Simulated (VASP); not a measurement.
**CaP2Ru2: cell size against the level of theory**

Aim: relax CaP2Ru2 at several levels and hold each cell against experiment. The levels: LDA, PBEsol, r2SCAN, r2SCAN + rVV10, vdW-DF-cx, SCAN and rev-vdW-DF2. The start is a computed cell from the Materials Project.

Calculated with VASP 6.6.1; PBEsol; plane waves and PAW (Ca_sv, P, Ru_pv), in the first sound run; inputs show where later runs differ.

**Measured values to reproduce.**

“Construction of A-B hetero-layer intermetallic crystals: case studies of the 1144-phase TM-phosphides itAB(TM)4P4 (TM=Fe, Ru, Co, Ni” (2021, arxiv:2103.15344) reports for CaRu2P2, 122-type tetragonal, by powder XRD, GSAS refinement (polycrystalline precursor, almost phase pure): lattice constant a 4.044 ± 0.004 Å [precursor powder described as almost phase pure].

**1. The starting structure**

Before any relaxation, the start is as follows. Symmetry: I4/mmm, No. 139, tetragonal system. Conventional cell: a = 4.047 Å, b = 4.047 Å, c = 9.927 Å, α = 90.00°, β = 90.00°, γ = 90.00°. Nearest to Ca lie 10 P at 3.16 to 3.62 Å and 8 Ru at 3.20 Å. Nearest to P lie 4 Ru at 2.32 Å and 5 P at 2.69 to 3.65 Å and 5 Ca at 3.16 to 3.62 Å. Nearest to Ru lie 4 P at 2.32 Å and 4 Ru at 2.86 Å and 4 Ca at 3.20 Å. Farther neighbours are not listed.

As a file:

```cif
data_structure
_symmetry_space_group_name_H-M 'I4/mmm'
_symmetry_Int_Tables_number 139
_cell_length_a 4.0466
_cell_length_b 4.0466
_cell_length_c 9.9273
_cell_angle_alpha 90.000
_cell_angle_beta 90.000
_cell_angle_gamma 90.000
_cell_volume 162.56
loop_
_atom_site_label
_atom_site_type_symbol
_atom_site_symmetry_multiplicity
_atom_site_Wyckoff_symbol
_atom_site_fract_x
_atom_site_fract_y
_atom_site_fract_z
_atom_site_occupancy
Ca1 Ca 2 a 0.00000 0.00000 0.00000 1
P1 P 4 e 0.50000 0.50000 0.13571 1
Ru1 Ru 4 d 0.00000 0.50000 0.25000 1
```

**2. Relaxation with LDA**

The start need not lie at this functional's minimum. ISIF = 3 frees volume, shape and positions, and EDIFFG sets the threshold on forces and stress at which the search stops. LDA, the lowest rung, knows the local density alone.

Contents of INCAR:

```
SYSTEM = CaP2Ru2
PREC = Accurate
ENCUT = 520
EDIFF = 1E-06
NELM = 100
ISMEAR = -1
SIGMA = 0.05
LREAL = .FALSE.
ALGO = Normal
GGA = CA
NBANDS = 30
LASPH = .TRUE.
LORBIT = 11
LWAVE = .FALSE.
LCHARG = .FALSE.
KPAR = 4
IBRION = 2
NSW = 60
ISIF = 3
EDIFFG = -0.01
```

Contents of POSCAR:

```
CaP2Ru2
1.0
   -2.0232976856      2.0232976856      4.9636705479
    2.0232976856     -2.0232976856      4.9636705479
    2.0232976856      2.0232976856     -4.9636705479
Ca P Ru
1 2 2
Direct
    0.0000000000      0.0000000000      0.0000000000
    0.6357114000      0.6357114000      0.0000000000
    0.3642886000      0.3642886000      0.0000000000
    0.7500000000      0.2500000000      0.5000000000
    0.2500000000      0.7500000000      0.5000000000
```

Contents of KPOINTS:

```
Automatic mesh
0
Gamma
9 9 9
0 0 0
```

PAW data sets: Ca_sv, P and Ru_pv (PBE family, release 64).

The run is started by

```
$ mpirun -np 4 vasp_std
```

Log:

```text
[banner, memory and clock lines left out]
running    4 mpi-ranks, on    1 nodes
[...]
|                                                                             |
|               ----> ADVICE to this user running VASP <----                  |
|                                                                             |
|     You enforced a specific xc type in the INCAR file but a different       |
|     [... a line on the potential file left out ...]
|     I HOPE YOU KNOW WHAT YOU ARE DOING!                                     |
|                                                                             |

 LDA part: xc-table for (Slater(with rela. corr.)+CA(PZ))
 , standard interpolation
 POSCAR, INCAR and KPOINTS ok, starting setup
[...]
entering main loop
       N       E                     dE             d eps       ncg     rms          rms(c)
DAV:   1     0.477992111492E+03    0.47799E+03   -0.26589E+04  4500   0.162E+03
DAV:   2    -0.186613482841E+02   -0.49665E+03   -0.48180E+03  4776   0.461E+02
DAV:   3    -0.415936759972E+02   -0.22932E+02   -0.22240E+02  6230   0.917E+01
DAV:   4    -0.423610400419E+02   -0.76736E+00   -0.76510E+00  7232   0.134E+01
[...]
DAV:  12    -0.406998909766E+02   -0.90320E-05   -0.41166E-05  5766   0.411E-02    0.219E-02
DAV:  13    -0.406998890761E+02    0.19005E-05   -0.92750E-06  5460   0.182E-02    0.656E-03
DAV:  14    -0.406998891160E+02   -0.39915E-07   -0.10248E-06  3600   0.551E-03
   1 F= -.40699889E+02 E0= -.40694572E+02  d E =-.406999E+02
[... from here on, the cycles between the ionic steps are left out ...]
   2 F= -.40642729E+02 E0= -.40637664E+02  d E =0.571598E-01
   3 F= -.40744474E+02 E0= -.40739248E+02  d E =-.445847E-01
   4 F= -.40765846E+02 E0= -.40760561E+02  d E =-.213723E-01
   5 F= -.40777234E+02 E0= -.40771489E+02  d E =-.327604E-01
   6 F= -.40781291E+02 E0= -.40775770E+02  d E =-.368174E-01
   7 F= -.40781399E+02 E0= -.40775846E+02  d E =-.369252E-01
   8 F= -.40782273E+02 E0= -.40776879E+02  d E =-.874023E-03
   9 F= -.40782599E+02 E0= -.40777152E+02  d E =-.120037E-02
  10 F= -.40782408E+02 E0= -.40777046E+02  d E =0.191903E-03
[...]
hard stop encountered!  aborting job ...
[...]
|     The electronic self-consistency was not achieved in the given           |
[...]
soft stop encountered!  aborting job ...
  11 F= -.40782847E+02 E0= -.40777437E+02  d E =-.108198E-01
 deleting file STOPCAR
```

Elapsed: 15 min, on 4 MPI ranks of Intel Xeon Platinum 8375C at 2.90GHz (Ice Lake), shared host; peak memory 1.6 GiB.

The logs omit lines about the potential files and the build; timing stands in the text.

The run was stopped at its time limit, by a STOPCAR file.

By then 10 ionic steps had been finished.

More ranks or a longer limit would be the way on, or going on from the last geometry.

**3. Relaxation with PBEsol**

This step: PBEsol; plane waves and PAW (Ca_sv, P, Ru_pv) (VASP 6.6.1).

PBEsol restores the gradient expansion of exchange and is tuned for the cells of solids.

Edit INCAR of step 2 so:

```diff
@@ -9,3 +9,3 @@
 ALGO = Normal
-GGA = CA
+GGA = PS
 NBANDS = 30
```

POSCAR is that of step 2.

KPOINTS is that of step 2.

The run is started by

```
$ mpirun -np 4 vasp_std
```

Log:

```text
[banner, memory and clock lines left out]
running    4 mpi-ranks, on    1 nodes
 distrk:  each k-point on    1 cores,    4 groups
 distr:  one band on    1 cores,    1 groups

 POSCAR found type information on POSCAR CaP Ru
 POSCAR found :  3 types and       5 ions
 [... a notice as in an earlier step ...]

 LDA part: xc-table for (Slater+PW92), standard interpolation
 POSCAR, INCAR and KPOINTS ok, starting setup
 FFT: planning ... GRIDC
 FFT: planning ... GRID_SOFT
 FFT: planning ... GRID
 WAVECAR not read
 entering main loop
       N       E                     dE             d eps       ncg     rms          rms(c)
DAV:   1     0.479843458064E+03    0.47984E+03   -0.26621E+04  4500   0.162E+03
DAV:   2    -0.166506584275E+02   -0.49649E+03   -0.48171E+03  4770   0.462E+02
DAV:   3    -0.395778174820E+02   -0.22927E+02   -0.22227E+02  6256   0.918E+01
DAV:   4    -0.403359579630E+02   -0.75814E+00   -0.75597E+00  7240   0.133E+01
DAV:   5    -0.403471824773E+02   -0.11225E-01   -0.11219E-01  5866   0.165E+00    0.249E+01
DAV:   6    -0.392533011081E+02    0.10939E+01   -0.10633E+01  5484   0.209E+01    0.711E+00
DAV:   7    -0.389266324191E+02    0.32667E+00   -0.26748E+00  5386   0.108E+01    0.653E+00
DAV:   8    -0.388431547496E+02    0.83478E-01   -0.34346E-01  5364   0.400E+00    0.982E-01
DAV:   9    -0.388398280538E+02    0.33267E-02   -0.36749E-02  6670   0.975E-01    0.303E-01
DAV:  10    -0.388392134995E+02    0.61455E-03   -0.39392E-03  5758   0.392E-01    0.138E-01
DAV:  11    -0.388392268067E+02   -0.13307E-04   -0.38751E-04  5842   0.100E-01    0.595E-02
DAV:  12    -0.388392403856E+02   -0.13579E-04   -0.37795E-05  5806   0.348E-02    0.216E-02
DAV:  13    -0.388392387297E+02    0.16559E-05   -0.96313E-06  5420   0.184E-02    0.793E-03
DAV:  14    -0.388392388744E+02   -0.14471E-06   -0.10540E-06  3600   0.566E-03
   1 F= -.38839239E+02 E0= -.38833914E+02  d E =-.388392E+02
 curvature:   0.00 expect dE= 0.000E+00 dE for cont linesearch  0.000E+00
 trial: gam= 0.00000 g(F)=  0.245E-02 g(S)=  0.509E-01 ort = 0.000E+00 (trialstep = 0.100E+01)
 search vector abs. value=  0.533E-01
 bond charge predicted
       N       E                     dE             d eps       ncg     rms          rms(c)
DAV:   1    -0.399694281583E+02   -0.11302E+01   -0.20729E+01  4704   0.404E+01    0.106E+01
DAV:   2    -0.390977585155E+02    0.87167E+00   -0.87121E+00  4898   0.209E+01    0.425E+00
DAV:   3    -0.388533364262E+02    0.24442E+00   -0.95663E-01  4880   0.712E+00    0.115E+00
DAV:   4    -0.388363163260E+02    0.17020E-01   -0.18621E-01  6198   0.235E+00    0.495E-01
DAV:   5    -0.388378160228E+02   -0.14997E-02   -0.21431E-02  6124   0.787E-01    0.448E-01
DAV:   6    -0.388387608545E+02   -0.94483E-03   -0.29494E-03  7618   0.260E-01    0.157E-01
DAV:   7    -0.388391234193E+02   -0.36256E-03   -0.78949E-04  7340   0.124E-01    0.383E-02
DAV:   8    -0.388391228139E+02    0.60546E-06   -0.61443E-05  6992   0.430E-02    0.159E-02
DAV:   9    -0.388391231590E+02   -0.34512E-06   -0.64904E-06  5552   0.134E-02
   2 F= -.38839123E+02 E0= -.38833882E+02  d E =0.115715E-03
[... from here on, the cycles between the ionic steps are left out ...]
   3 F= -.38852889E+02 E0= -.38847611E+02  d E =-.136499E-01
   4 F= -.38866201E+02 E0= -.38860898E+02  d E =-.133127E-01
   5 F= -.38873208E+02 E0= -.38867752E+02  d E =-.203189E-01
   6 F= -.38873232E+02 E0= -.38867794E+02  d E =-.203434E-01
   7 F= -.38874036E+02 E0= -.38868746E+02  d E =-.804238E-03
   8 F= -.38874314E+02 E0= -.38868976E+02  d E =-.108130E-02
   9 F= -.38874275E+02 E0= -.38869019E+02  d E =0.389227E-04
 trial-energy change:    0.000039  1 .order    0.000017   -0.001037    0.001072
 step:   0.5078(harm=  0.5241)  dis= 0.00131  next Energy=   -38.874558 (dE=-0.245E-03)
 bond charge predicted
       N       E                     dE             d eps       ncg     rms          rms(c)
DAV:   1    -0.388786409929E+02   -0.43667E-02   -0.83252E-02  4848   0.228E+00    0.504E-01
DAV:   2    -0.388755434953E+02    0.30975E-02   -0.28373E-02  5164   0.119E+00    0.240E-01
DAV:   3    -0.388746555592E+02    0.88794E-03   -0.34362E-03  5118   0.410E-01    0.720E-02
DAV:   4    -0.388745619371E+02    0.93622E-04   -0.71242E-04  6512   0.143E-01    0.264E-02
DAV:   5    -0.388745565201E+02    0.54170E-05   -0.56913E-05  6114   0.429E-02    0.199E-02
DAV:   6    -0.388745564404E+02    0.79680E-07   -0.46523E-06  5220   0.122E-02
  10 F= -.38874556E+02 E0= -.38869260E+02  d E =-.242897E-03
 curvature:  -0.35 expect dE=-0.129E-05 dE for cont linesearch -0.329E-06
 trial: gam= 0.00000 g(F)=  0.353E-05 g(S)=  0.144E-06 ort =-0.349E-04 (trialstep = 0.954E+00)
 search vector abs. value=  0.367E-05
 reached required accuracy - stopping structural energy minimisation
```

Elapsed: 11 min, on 4 MPI ranks; peak memory 2 GiB; 45 min of CPU time.

From OUTCAR (step 3):

```text
ion  position               nearest neighbor table
   1  0.000  0.000  0.000-   4 3.20   5 3.20   4 3.20   5 3.20   4 3.20   5 3.20   4 3.20   5 3.20

  LATTYP: Found a body centered tetragonal cell.
 ALAT       =     4.0465953712
 C/A-ratio  =     2.4532576611

 Subroutine GETGRP returns: Found 16 space group operations
 (whereof 16 operations were pure point group operations)

The static configuration has the point symmetry D_4h.

 Found     75 irreducible k-points:

   k-points           NKPTS =     75   k-points in BZ     NKDIM =     75   number of bands    NBANDS=     30

   dimension x,y,z NGX =    48 NGY =   48 NGZ =   48
   dimension x,y,z NGXF=    96 NGYF=   96 NGZF=   96

   ENCUT  =  520.0 eV  38.22 Ry    6.18 a.u.  10.65 10.65 10.65*2*pi/ulx,y,z

   NELECT =      48.0000    total number of electrons

 k-points in reciprocal lattice and weights: Automatic mesh
   0.00000000  0.00000000  0.00000000       0.001
   0.11111111  0.00000000  0.00000000       0.011
   0.22222222  0.00000000  0.00000000       0.011
   0.33333333  0.00000000  0.00000000       0.011
   0.44444444  0.00000000  0.00000000       0.011
   0.11111111  0.11111111  0.00000000       0.011
   0.22222222  0.11111111  0.00000000       0.022
   0.33333333  0.11111111  0.00000000       0.022
   0.44444444  0.11111111  0.00000000       0.022
[...]
-0.44444444  0.44444444  0.44444444       0.005
  -0.44444444 -0.44444444  0.44444444       0.003

 average (electrostatic) potential at core
       1 -39.7562       2 -80.0129       3 -80.0129       4 -70.1735       5 -70.1735

 E-fermi :   9.3006

 k-point     1 :       0.0000    0.0000    0.0000
  band No.  band energies     occupation
    ...
     20       7.8733      2.00000
     21       7.9920      2.00000
     22       8.7006      1.99999
     23       8.8840      1.99952
     24       8.8840      1.99952
     25      10.0820      0.00000
     26      10.4618      0.00000
     27      11.4946      0.00000
     28      11.4946      0.00000
     29      12.2759      0.00000
    ...

 k-point     2 :       0.1111    0.0000    0.0000
  band No.  band energies     occupation
    ...
     20       7.8053      2.00000
     21       7.9089      2.00000
     22       8.5081      2.00000
     23       8.6883      1.99999
     24       8.7779      1.99994
     25       9.9636      0.00000
     26      10.5467      0.00000
     27      11.3084      0.00000
     28      11.7098      0.00000
     29      12.5214      0.00000
    ...

 k-point     3 :       0.2222    0.0000    0.0000
  band No.  band energies     occupation
    ...
     20       7.4671      2.00000
     21       7.8867      2.00000
     22       8.0188      2.00000
     23       8.2052      2.00000
     24       8.5984      2.00000
     25       9.9191      0.00001
     26      10.5128      0.00000
     27      11.2724      0.00000
     28      12.1261      0.00000
     29      13.1072      0.00000
    ...

  Total        0.0026139      0.0026139      0.0011081      0.0000000      0.0000000      0.0000000
  in kB        0.0533909      0.0533909      0.0226335      0.0000000      0.0000000      0.0000000
  external PRESSURE =       0.0431384 kB  Pullay stress =       0.0000000 kB

  energy-cutoff  :      520.00
  volume of cell :       78.44
      direct lattice vectors                 reciprocal lattice vectors
    -2.015824793  2.015824793  4.825797107     0.000000000  0.248037430  0.103609826
     2.015824793 -2.015824793  4.825797107     0.248037430  0.000000000  0.103609826
     2.015824793  2.015824793 -4.825797107     0.248037430  0.248037430  0.000000000

 POSITION                                       TOTAL-FORCE (eV/Angst)
 -----------------------------------------------------------------------------------
      0.00000      0.00000     -0.00000         0.000000      0.000000     -0.000000
      0.00000      0.00000      6.09145         0.000000      0.000000     -0.006049
      0.00000      0.00000      3.56014        -0.000000     -0.000000      0.006049
      0.00000      2.01582      2.41290         0.000000      0.000000     -0.000000
      2.01582      0.00000      2.41290         0.000000      0.000000     -0.000000
 -----------------------------------------------------------------------------------
    total drift:                                0.000000     -0.000000      0.000000

  FREE ENERGIE OF THE ION-ELECTRON SYSTEM (eV)
  ---------------------------------------------------
  free  energy   TOTEN  =       -38.8745564404 eV

  energy  without entropy=      -38.8639626789  energy(sigma->0) =      -38.86925956

 reached required accuracy - stopping structural energy minimisation

 total charge
# of ion       s       p       d       tot
------------------------------------------
    1        2.042   5.854   0.310   8.206
    2        1.017   1.420   0.000   2.437
    3        1.017   1.420   0.000   2.437
    4        0.342   6.308   6.258  12.908
    5        0.342   6.308   6.258  12.908
--------------------------------------------------
tot          4.760  21.310  12.826  38.895

[... 3 further parts left out ...]
```

CONTCAR:

```
CaP2Ru2
   1.00000000000000
    -2.0158247929591453    2.0158247929591453    4.8257971067778422
     2.0158247929591453   -2.0158247929591453    4.8257971067778422
     2.0158247929591453    2.0158247929591453   -4.8257971067778422
  Ca              P               Ru
     1     2     2
Direct
     0.0000000000000000    0.0000000000000000    0.0000000000000000
     0.6311343689961076    0.6311343689961076    0.0000000000000000
     0.3688656310038925    0.3688656310038925    0.0000000000000000
     0.7500000000000000    0.2500000000000000    0.5000000000000000
     0.2500000000000000    0.7500000000000000    0.5000000000000000
```

The PAW data sets were made with PBE, which is usual practice but a small mismatch for other functionals. The run keeps the 16 symmetry operations of its start, so it cannot find a distortion of lower symmetry.

Step by step:

| step | energy less that of the first step (eV) | largest force (eV/Å) | pressure (GPa) | volume (Å³) |
| --- | --- | --- | --- | --- |
| 1 | 0.0000 | 0.1592 | -2.61 | 81.28 |
| 2 | 0.0001 | 0.5907 | 3.57 | 78.21 |
| 3 | -0.0136 | 0.3724 | 0.35 | 79.72 |
| 4 | -0.0270 | 0.1995 | 0.27 | 79.14 |
| 5 | -0.0340 | 0.0644 | 0.29 | 78.30 |
| 6 | -0.0340 | 0.0460 | 0.28 | 78.35 |
| 7 | -0.0348 | 0.0439 | -0.61 | 78.68 |
| 8 | -0.0351 | 0.0450 | -0.31 | 78.57 |
| 9 | -0.0350 | 0.0624 | 0.30 | 78.30 |
| 10 | -0.0353 | 0.0060 | 0.00 | 78.44 |

| conventional cell, symmetrised | before | after | change |
| --- | --- | --- | --- |
| a (Å) | 4.047 | 4.032 | -0.4 % |
| b (Å) | 4.047 | 4.032 | -0.4 % |
| c (Å) | 9.927 | 9.652 | -2.8 % |
| volume (Å³/atom) | 16.26 | 15.69 | -3.5 % |

The atoms that moved most (Å, as changes of fractional coordinates times the final cell):

| atom | dx | dy | dz | length |
| --- | --- | --- | --- | --- |
| P2 | 0.000 | 0.000 | -0.044 | 0.044 |
| P3 | 0.000 | 0.000 | 0.044 | 0.044 |

Final coordinates:

```xyz
5
Lattice="-2.0158 2.0158 4.8258 2.0158 -2.0158 4.8258 2.0158 2.0158 -4.8258" Properties=species:S:1:pos:R:3 pbc="T T T"
Ca    0.0000    0.0000    0.0000
P     0.0000    0.0000    6.0915
P     0.0000    0.0000    3.5601
Ru    0.0000    2.0158    2.4129
Ru    2.0158    0.0000    2.4129
```

This step gave:

```
electrons                       : 48
bands                           : 30
irreducible k-points            : 75
symmetry operations             : 16
free energy (TOTEN)             : -38.87 eV
energy at zero smearing         : -38.87 eV
Fermi energy                    : 9.301 eV
pressure                        : 0.004314 GPa
metallic                        : yes
SCF cycles over all ionic steps : 84
```

It ends with a largest force of 0.006 eV/Å and a pressure of 0.00 GPa. The conventional cell has a = 4.032 and c = 9.652 Å.

[end of part 1 of 3]

[Lines on the potential files, build, host, timing and source positions are cut from VASP's logs without a mark.]

[Logs are printed without paths, hosts, clocks, repeated set-up lines and the standing remarks that a program may print on its own settings, such as how far it seeks lower states.]

[Hosts, paths, dates, database ids (printed as entryN), source tags and the programs' standing remarks are cut or masked in the printed files.]

[A measured line is paired with the nearest computed mode of its activity, which favours agreement.]

[In band tables of VASP the shares of atoms and orbitals are scaled to a sum of 1 inside the atoms' spheres.]
